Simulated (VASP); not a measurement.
# CaCu2S2 (P-3m1) in VASP: single point with PBE+U

Aim: the single point of CaCu2S2 with PBE+U.

All numbers are computed with VASP 6.6.1; they aren't measurements. Logs are shortened: lines on timing, memory, paths and dates and some standing lists are left out, and cuts for length are marked.

## Step 1: The crystal as given

The structure is trigonal, space group P-3m1 (No. 164). Conventional cell: a = 3.940 Å, b = 3.940 Å, c = 6.523 Å, α = 90.00°, β = 90.00°, γ = 120.00°. Around Cu (site symmetry 3m) lie 4 S at 2.41 Å. Around Ca (site symmetry -3m) lie 6 S at 2.81 Å. S (site symmetry 3m) has 4 Cu at 2.41 Å as nearest neighbours.

## Step 2: Single point, PBE+U

Contents of INCAR:

```
PREC = Accurate
ENCUT = 520
EDIFF = 1E-6
ISMEAR = -1
SIGMA = 0.02
LREAL = False
LASPH = True
NELM = 150
ALGO = Normal
ISIF = 2
LWAVE = False
LCHARG = False
LMAXMIX = 4
LDAU = True
LDAUTYPE = 2
LDAUL = 2 -1 -1
LDAUU = 2.4 0 0
LDAUJ = 0 0 0
LDAUPRINT = 1
GGA = PE
NBANDS = 30
```

Contents of KPOINTS:

```
regular mesh
0
Gamma
  6 6 4
```

Contents of POSCAR:

```
CaCu2S2
1.0
    3.9399999606      0.0000000000      0.0000000000
   -1.9699999803      3.4121400568      0.0000000000
    0.0000000000      0.0000000000      6.5230000000
Cu Ca S
2 1 2
Direct
    0.6666666667      0.3333333333      0.6235100000
    0.3333333333      0.6666666667      0.3764900000
    0.0000000000      0.0000000000      0.0000000000
    0.6666666667      0.3333333333      0.2537000000
    0.3333333333      0.6666666667      0.7463000000
```

Potentials or basis: VASP PAW PBE potentials, release 64 (Cu, Ca_sv, S).

Launch:

```console
> cat potpaw_PBE.64/Cu/POTCAR potpaw_PBE.64/Ca_sv/POTCAR potpaw_PBE.64/S/POTCAR > POTCAR
> mpirun -np 1 vasp_std > vasp.out
```

OUTCAR:

```text
PREC = Accurate
   ENCUT = 520
   EDIFF = 1E-6
   ISMEAR = -1
   LREAL = False
   LASPH = True
   NELM = 150
   ISIF = 2
   GGA = PE

 ion  position               nearest neighbor table
   1  0.667  0.333  0.624-   5 2.41   5 2.41   5 2.41   4 2.41   2 2.79   2 2.79   2 2.79
   2  0.333  0.667  0.376-   4 2.41   4 2.41   4 2.41   5 2.41   1 2.79   1 2.79   1 2.79
   3  0.000  0.000  0.000-   4 2.81   5 2.81   4 2.81   5 2.81   4 2.81   5 2.81
   4  0.667  0.333  0.254-   2 2.41   2 2.41   2 2.41   1 2.41   3 2.81   3 2.81   3 2.81
   5  0.333  0.667  0.746-   1 2.41   1 2.41   1 2.41   2 2.41   3 2.81   3 2.81   3 2.81

  LATTYP: Found a hexagonal cell.
 ALAT       =     3.9399999606
 C/A-ratio  =     1.6555837729

  Lattice vectors:

 A1 = (   3.9399999606,   0.0000000000,   0.0000000000)
 A2 = (  -1.9699999803,   3.4121400568,   0.0000000000)
 A3 = (   0.0000000000,   0.0000000000,   6.5230000000)

Analysis of symmetry for initial positions (statically):
=====================================================================
 Subroutine PRICEL returns:
 Original cell was already a primitive cell.

 Routine SETGRP: Setting up the symmetry group for a
 hexagonal supercell.

 Subroutine GETGRP returns: Found 12 space group operations
 (whereof 12 operations were pure point group operations)
 out of a pool of 24 trial point group operations.

The static configuration has the point symmetry D_3d.

Analysis of symmetry for dynamics (positions and initial velocities):
=====================================================================
 Subroutine PRICEL returns:
 Original cell was already a primitive cell.

 Routine SETGRP: Setting up the symmetry group for a
 hexagonal supercell.

 Subroutine GETGRP returns: Found 12 space group operations
 (whereof 12 operations were pure point group operations)
 out of a pool of 24 trial point group operations.

The dynamic configuration has the point symmetry D_3d.
[... 187 lines left out ...]
 -0.0000  0.0000  0.9329 -0.0000  0.0000
  0.0050  0.0000 -0.0000  0.9395  0.0000
 -0.0000  0.0050  0.0000  0.0000  0.9406

spin component  2

  0.9406 -0.0000 -0.0000  0.0050 -0.0000
 -0.0000  0.9395  0.0000  0.0000  0.0050
 -0.0000  0.0000  0.9329 -0.0000  0.0000
  0.0050  0.0000 -0.0000  0.9395  0.0000
 -0.0000  0.0050  0.0000  0.0000  0.9406

 occupancies and eigenvectors

  o =  0.9329  v =  0.0000 -0.0000 -1.0000 -0.0000  0.0000  0.0000  0.0000  0.0000  0.0000  0.0000      0.0000  0.0000  0.0000  0.0000  0.0000  0.0000  0.0000  0.0000  0.0000  0.0000
  o =  0.9329  v =  0.0000  0.0000  0.0000  0.0000  0.0000  0.0000 -0.0000 -1.0000 -0.0000  0.0000      0.0000  0.0000  0.0000  0.0000  0.0000  0.0000  0.0000  0.0000  0.0000  0.0000
  o =  0.9350  v =  0.0000  0.0000  0.0000  0.0000  0.0000  0.6655  0.0000  0.0000 -0.7464  0.0000      0.0000  0.0000  0.0000  0.0000  0.0000  0.0000  0.0000  0.0000  0.0000  0.0000
  o =  0.9350  v =  0.6655  0.0000  0.0000 -0.7464  0.0000  0.0000  0.0000  0.0000  0.0000  0.0000      0.0000  0.0000  0.0000  0.0000  0.0000  0.0000  0.0000  0.0000  0.0000  0.0000
  o =  0.9350  v =  0.0000 -0.7464  0.0000  0.0000  0.6655  0.0000  0.0000  0.0000  0.0000  0.0000      0.0000  0.0000  0.0000  0.0000  0.0000  0.0000  0.0000  0.0000  0.0000  0.0000
  o =  0.9350  v =  0.0000  0.0000  0.0000  0.0000  0.0000  0.0000 -0.7464  0.0000  0.0000  0.6655      0.0000  0.0000  0.0000  0.0000  0.0000  0.0000  0.0000  0.0000  0.0000  0.0000
  o =  0.9451  v = -0.7464  0.0000  0.0000 -0.6655  0.0000  0.0000  0.0000  0.0000  0.0000  0.0000      0.0000  0.0000  0.0000  0.0000  0.0000  0.0000  0.0000  0.0000  0.0000  0.0000
  o =  0.9451  v =  0.0000  0.0000  0.0000  0.0000  0.0000 -0.7464  0.0000  0.0000 -0.6655  0.0000      0.0000  0.0000  0.0000  0.0000  0.0000  0.0000  0.0000  0.0000  0.0000  0.0000
  o =  0.9451  v =  0.0000  0.6655  0.0000  0.0000  0.7464  0.0000  0.0000  0.0000  0.0000  0.0000      0.0000  0.0000  0.0000  0.0000  0.0000  0.0000  0.0000  0.0000  0.0000  0.0000
  o =  0.9451  v =  0.0000  0.0000  0.0000  0.0000  0.0000  0.0000  0.6655  0.0000  0.0000  0.7464      0.0000  0.0000  0.0000  0.0000  0.0000  0.0000  0.0000  0.0000  0.0000  0.0000

 number of electron      43.9999978 magnetization

 Free energy of the ion-electron system (eV)
  ---------------------------------------------------
  ext. energy  EPLUGINS =         0.00000000
  ---------------------------------------------------
  free energy    TOTEN  =       -20.85390053 eV

  energy without entropy =      -20.85390053  energy(sigma->0) =      -20.85390053

 E-fermi :   5.7852     XC(G=0): -10.3901

 val. band max:        5.2740747884   @ k =   0.0000   0.0000   0.0000
 cond. band min:       6.6554581135   @ k =   0.0000   0.0000   0.0000
 fundamental gap:      1.3813833252
 Fermi energy:         5.7851508385

 k-point     1 :       0.0000    0.0000    0.0000
  band No.  band energies     occupation
      1     -35.1074      2.00000
      2     -16.2185      2.00000
      3     -16.1093      2.00000
      4     -16.1093      2.00000
      5      -8.3828      2.00000
      6      -7.5064      2.00000
[... 781 lines left out ...]
     29      11.2236      0.00000
     30      11.2236      0.00000

------------------------ aborting loop because EDIFF is reached ----------------------------------------

  FORCE on cell =-STRESS in cart. coord.  units (eV):
  Direction    XX          YY          ZZ          XY          YZ          ZX
  --------------------------------------------------------------------------------------
  -------------------------------------------------------------------------------------
  Total       -0.1404256     -0.1404256     -0.1420032     -0.0000000      0.0000000     -0.0000000
  in kB       -2.5655853     -2.5655853     -2.5944084     -0.0000000      0.0000000     -0.0000000
  external PRESSURE =      -2.5751930 kB  Pullay stress =       0.0000000 kB

 VOLUME and BASIS-vectors are now :
 -----------------------------------------------------------------------------
  energy-cutoff  :      520.00
  volume of cell :       87.69
      direct lattice vectors                 reciprocal lattice vectors
     3.939999961  0.000000000  0.000000000     0.253807109  0.146535603  0.000000000
    -1.969999980  3.412140057  0.000000000     0.000000000  0.293071206  0.000000000
     0.000000000  0.000000000  6.523000000     0.000000000  0.000000000  0.153303695

 POSITION                                       TOTAL-FORCE (eV/Angst)
 -----------------------------------------------------------------------------------
      1.97000      1.13738      4.06716         0.000000     -0.000000     -0.013674
     -0.00000      2.27476      2.45584         0.000000      0.000000      0.013674
      0.00000      0.00000      0.00000        -0.000000      0.000000      0.000000
      1.97000      1.13738      1.65489        -0.000000      0.000000      0.222943
     -0.00000      2.27476      4.86811        -0.000000     -0.000000     -0.222943
 -----------------------------------------------------------------------------------
    total drift:                                0.000000      0.000000      0.000000

  FREE ENERGIE OF THE ION-ELECTRON SYSTEM (eV)
  ---------------------------------------------------
  free  energy   TOTEN  =       -20.8539005342 eV

  energy  without entropy=      -20.8539005342  energy(sigma->0) =      -20.85390053
```

OSZICAR:

```text
N       E                     dE             d eps       ncg     rms          rms(c)
DAV:   1     0.398623141916E+03    0.39862E+03   -0.20086E+04  1440   0.182E+03
DAV:   2     0.187678552007E+02   -0.37986E+03   -0.36664E+03  1470   0.399E+02
DAV:   3    -0.195959372068E+02   -0.38364E+02   -0.37059E+02  1868   0.141E+02
DAV:   4    -0.223152048887E+02   -0.27193E+01   -0.26988E+01  2514   0.337E+01
DAV:   5    -0.223942045953E+02   -0.79000E-01   -0.78893E-01  2194   0.472E+00    0.110E+01
DAV:   6    -0.218698103137E+02    0.52439E+00   -0.23380E+01  2188   0.871E+01    0.888E+00
DAV:   7    -0.208208899181E+02    0.10489E+01   -0.66250E+00  1916   0.590E+01    0.494E+00
DAV:   8    -0.208757288970E+02   -0.54839E-01   -0.95802E-01  2312   0.130E+01    0.207E+00
DAV:   9    -0.208518016828E+02    0.23927E-01   -0.20033E-01  2234   0.927E+00    0.310E-01
DAV:  10    -0.208534719509E+02   -0.16703E-02   -0.16678E-02  2472   0.148E+00    0.133E-01
DAV:  11    -0.208538249725E+02   -0.35302E-03   -0.24299E-03  2330   0.627E-01    0.722E-02
DAV:  12    -0.208539035242E+02   -0.78552E-04   -0.65252E-04  2120   0.544E-01    0.411E-02
DAV:  13    -0.208538987144E+02    0.48099E-05   -0.22131E-04  2240   0.345E-01    0.970E-03
DAV:  14    -0.208539014333E+02   -0.27189E-05   -0.31780E-05  2432   0.617E-02    0.691E-03
DAV:  15    -0.208539005342E+02    0.89905E-06   -0.47362E-06  1872   0.322E-02
   1 F= -.20853901E+02 E0= -.20853901E+02  d E =-.118308E-12
```

Wall time 65 s (1 thread of Intel Xeon Platinum 8375C at 2.90GHz (Ice Lake), shared host); peak memory 0.24 GiB.

What came out:

```
Free energy            : -20.8539 eV
Pressure               : -0.3 GPa
Largest force          : 0.223 eV/Å
Band gap on the k mesh : 1.38 eV, direct
```

Forces on the atoms (eV/Å):
```
Cu   0.000  0.000 -0.014
Cu   0.000  0.000  0.014
Ca   0.000  0.000  0.000
S    0.000  0.000  0.223
S    0.000  0.000 -0.223
```

Eigenvalues of the final occupation matrices:
| site | spin | trace | eigenvalues |
| --- | --- | --- | --- |
| site 1 d | 1 | 4.69 | 0.93 0.94 0.94 0.95 0.95 |
| site 1 d | 2 | 4.69 | 0.93 0.94 0.94 0.95 0.95 |
| site 2 d | 1 | 4.69 | 0.93 0.94 0.94 0.95 0.95 |
| site 2 d | 2 | 4.69 | 0.93 0.94 0.94 0.95 0.95 |
